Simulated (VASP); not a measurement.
# ScB2 (Fd-3m) in VASP: settings compared, part 2 of 2

VASP 6.6.1. Earlier steps stand in the parts before.

### 4 Single point, PBEsol

This run uses another cell than the first one, of 9.31 Å³/atom.

INCAR reads:

```
PREC     = Accurate       # precision mode
ENCUT    = 520            # plane-wave cutoff, eV
EDIFF    = 1E-6           # SCF threshold, eV
ISMEAR   = -1             # smearing method
SIGMA    = 0.1            # smearing width, eV
LREAL    = False          # projectors in reciprocal space
LASPH    = True           # aspherical terms in the spheres
NELM     = 100            # most SCF steps
ALGO     = Normal         # electronic algorithm
ISIF     = 2              # what is computed and relaxed
LWAVE    = False          # write WAVECAR
LCHARG   = False          # write CHGCAR
GGA      = PS             # functional
NBANDS   = 26             # bands
```

KPOINTS reads:

```
regular mesh
0
Gamma
  6 6 6
```

POSCAR reads:

```
ScB2
1.0
    0.0000000000      3.0341489797      3.0341489797
    3.0341489797      0.0000000000      3.0341489797
    3.0341489797      3.0341489797      0.0000000000
Sc B
2 4
Direct
    0.2500000000      0.2500000000      0.2500000000
    0.0000000000      0.0000000000      0.0000000000
    0.6250000000      0.6250000000      0.6250000000
    0.1250000000      0.6250000000      0.6250000000
    0.6250000000      0.1250000000      0.6250000000
    0.6250000000      0.6250000000      0.1250000000
```

Potentials or basis: VASP PAW PBE potentials, release 64 (Sc_sv, B).

Launch:

```bash
cat potpaw_PBE.64/Sc_sv/POTCAR potpaw_PBE.64/B/POTCAR > POTCAR
mpirun -np 1 vasp_std > vasp.out
```

OUTCAR:

```text
PREC = Accurate
   ENCUT = 520
   EDIFF = 1E-6
   ISMEAR = -1
   LREAL = False
   LASPH = True
   NELM = 100
   ISIF = 2
   GGA = PS

 ion  position               nearest neighbor table
   1  0.250  0.250  0.250-   3 2.52   3 2.52   3 2.52   4 2.52   4 2.52   5 2.52   5 2.52   4 2.52
                             6 2.52   6 2.52   5 2.52   6 2.52   2 2.63   2 2.63   2 2.63   2 2.63
   2  0.000  0.000  0.000-   3 2.52   3 2.52   3 2.52   5 2.52   4 2.52   6 2.52   6 2.52   4 2.52
                             5 2.52   4 2.52   5 2.52   6 2.52   1 2.63   1 2.63   1 2.63   1 2.63
   3  0.625  0.625  0.625-   4 2.15   5 2.15   6 2.15   6 2.15   5 2.15   4 2.15   2 2.52   1 2.52
                             2 2.52   1 2.52   2 2.52   1 2.52
[... 668 lines left out ...]
  in kB        6.4743697      6.4743697      6.4743697      0.0000000      0.0000000      0.0000000
  external PRESSURE =       6.4743697 kB  Pullay stress =       0.0000000 kB

 VOLUME and BASIS-vectors are now :
 -----------------------------------------------------------------------------
  energy-cutoff  :      520.00
  volume of cell :       55.87
      direct lattice vectors                 reciprocal lattice vectors
     0.000000000  3.034148980  3.034148980    -0.164790853  0.164790853  0.164790853
     3.034148980  0.000000000  3.034148980     0.164790853 -0.164790853  0.164790853
     3.034148980  3.034148980  0.000000000     0.164790853  0.164790853 -0.164790853

 POSITION                                       TOTAL-FORCE (eV/Angst)
 -----------------------------------------------------------------------------------
      1.51707      1.51707      1.51707        -0.000000     -0.000000      0.000000
      0.00000      0.00000      0.00000         0.000000      0.000000     -0.000000
      3.79269      3.79269      3.79269         0.000000      0.000000     -0.000000
      3.79269      2.27561      2.27561         0.000000      0.000000     -0.000000
      2.27561      3.79269      2.27561         0.000000      0.000000     -0.000000
      2.27561      2.27561      3.79269         0.000000      0.000000     -0.000000
 -----------------------------------------------------------------------------------
    total drift:                               -0.000000     -0.000000      0.000000

  FREE ENERGIE OF THE ION-ELECTRON SYSTEM (eV)
  ---------------------------------------------------
  free  energy   TOTEN  =       -41.5204498452 eV

  energy  without entropy=      -41.4569881338  energy(sigma->0) =      -41.48871899
```

OSZICAR:

```text
N       E                     dE             d eps       ncg     rms          rms(c)
DAV:   1     0.348521358720E+03    0.34852E+03   -0.15118E+04   840   0.140E+03
DAV:   2    -0.170434621214E+02   -0.36556E+03   -0.35623E+03   888   0.485E+02
DAV:   3    -0.439628715513E+02   -0.26919E+02   -0.25874E+02  1316   0.130E+02
DAV:   4    -0.447817568059E+02   -0.81889E+00   -0.81097E+00  1376   0.239E+01
DAV:   5    -0.447927327789E+02   -0.10976E-01   -0.10962E-01  1368   0.284E+00    0.200E+01
DAV:   6    -0.415961055996E+02    0.31966E+01   -0.14477E+01  1312   0.338E+01    0.802E+00
DAV:   7    -0.415583772723E+02    0.37728E-01   -0.68685E-01  1382   0.664E+00    0.544E+00
DAV:   8    -0.415221073954E+02    0.36270E-01   -0.79345E-02  1256   0.233E+00    0.932E-01
DAV:   9    -0.415204743878E+02    0.16330E-02   -0.52970E-03  1334   0.747E-01    0.734E-02
DAV:  10    -0.415204484429E+02    0.25945E-04   -0.28171E-04  1296   0.160E-01    0.300E-02
DAV:  11    -0.415204508986E+02   -0.24558E-05   -0.14791E-05  1232   0.386E-02    0.675E-03
DAV:  12    -0.415204498294E+02    0.10692E-05   -0.91012E-07   728   0.797E-03    0.176E-03
DAV:  13    -0.415204498452E+02   -0.15811E-07   -0.15877E-07   632   0.625E-03
   1 F= -.41520450E+02 E0= -.41488719E+02  d E =-.634617E-01
```

Wall time 26 s (1 thread of Intel Xeon 8259CL, shared host); peak memory 0.18 GiB.

What came out:

| Item | Value |
| --- | --- |
| Free energy | -41.5204 eV |
| Pressure | 0.6 GPa |
| Band gap on the k mesh | zero (bands 17 and 18 overlap by 4.21 eV) |

Caveat: the PAW data sets were made with another functional, which shifts forces and pressure a little.

### 5 Relaxation of cell and atoms, PBEsol

This run uses another cell than the first one, of 9.58 Å³/atom.

INCAR reads:

```
SYSTEM = ScB2
ALGO = Normal
EDIFF = 1E-6
EDIFFG = -0.01
ENCUT = 600
GGA = PS
IBRION = 2
ISIF = 3
ISMEAR = -1
LASPH = .TRUE.
LCHARG = .FALSE.
LREAL = .FALSE.
LWAVE = .FALSE.
NELM = 60
NSW = 80
PREC = Accurate
SIGMA = 0.1
```

KPOINTS reads:

```
k-points
0
G
  6 6 6
  0 0 0
```

POSCAR: that of step 4 with these lines changed.

```diff
@@ -2,5 +2,5 @@
 1.0
-    0.0000000000      3.0341489797      3.0341489797
-    3.0341489797      0.0000000000      3.0341489797
-    3.0341489797      3.0341489797      0.0000000000
+    0.0000000000      3.0629860000      3.0629860000
+    3.0629860000      0.0000000000      3.0629860000
+    3.0629860000      3.0629860000      0.0000000000
 Sc B
```

Launch:

```bash
cat potpaw_PBE.64/Sc_sv/POTCAR potpaw_PBE.64/B/POTCAR > POTCAR
mpirun -np 1 vasp_std > vasp.out
```

It took 74 s on 1 thread of Intel Xeon 8259CL, shared host; peak memory 0.22 GiB.

The run converged. Its results:

```
Free energy                           : -41.5250 eV
Relaxed volume                        : 9.34 Å³/atom
Relaxed cell                          : a = 4.296 Å, b = 4.296 Å, c = 4.296 Å, α = 60.00°, β = 60.00°, γ = 60.00°
Space group after relaxing (to 0.1 Å) : Fd-3m (No. 227)
Energy gained by relaxing             : 3.4 meV/atom
Ionic steps                           : 3
Pressure after relaxing               : 0.0 GPa
Band gap on the k mesh                : zero (bands 17 and 18 overlap by 4.21 eV)
```

Step by step:
| step | energy change (eV) | largest force (eV/Å) | pressure (GPa) | volume (Å³) |
| --- | --- | --- | --- | --- |
| 1 | 0.0000 | 0.0000 | -4.54 | 57.47 |
| 2 | -0.0130 | 0.0000 | 2.90 | 55.25 |
| 3 | -0.0203 | 0.0000 | -0.01 | 56.07 |

Final structure:
```
CELL_PARAMETERS angstrom
0.00000 3.03781 3.03781
3.03781 0.00000 3.03781
3.03781 3.03781 0.00000
ATOMIC_POSITIONS crystal
Sc 0.25000 0.25000 0.25000
Sc 0.00000 0.00000 0.00000
B 0.62500 0.62500 0.62500
B 0.12500 0.62500 0.62500
B 0.62500 0.12500 0.62500
B 0.62500 0.62500 0.12500
```

Levels at points of the mesh, in eV from the Fermi level:
```csv
k point,band 13,band 14,band 15,band 16,band 17,band 18,band 19,band 20,band 21
"(0.00, 0.00, 0.00)",-3.98,-3.67,-3.67,-3.01,-3.01,-3.01,4.18,4.18,4.18
"(0.50, 0.00, 0.00)",-5.09,-2.97,-2.97,-0.25,-0.25,0.83,3.21,3.21,3.86
"(0.50, 0.50, 0.00)",-4.50,-4.50,-0.28,-0.28,1.20,1.20,1.40,1.41,1.47
```

Caveat: the PAW data sets were made with another functional, which shifts forces and pressure a little.

### 6 Overview

| task | level | potentials or basis | cell | cutoff (eV) | gap on the mesh (eV) | pressure (GPa) |
| --- | --- | --- | --- | --- | --- | --- |
| single point | BLYP+D3(BJ) | VASP PAW PBE potentials, release 64 (Sc_sv, B) | a = 4.262 Å, angles 60.0°, 6 atoms | 520 | none | 0.7 |
| single point | LDA | VASP PAW LDA potentials, release 64 (Sc_sv, B) | a = 4.252 Å, angles 60.0°, 6 atoms | 520 | none | 0.9 |
| single point | PBEsol | VASP PAW PBE potentials, release 64 (Sc_sv, B) | a = 4.291 Å, angles 60.0°, 6 atoms | 520 | none | 0.6 |
| relaxation of cell and atoms | PBEsol | VASP PAW PBE potentials, release 64 (Sc_sv, B) | relaxed from a = 4.332 Å, angles 60.0°, 6 atoms | 600 | none | 0.0 |

Alike in all rows: no spin polarisation; k mesh 6 × 6 × 6; smearing fermi-dirac 0.1 eV.

Caveats: the PAW data sets were made with another functional, which shifts forces and pressure a little (at least some runs).

Total energies depend on the potentials used, so only differences within one code and one set of settings carry meaning.
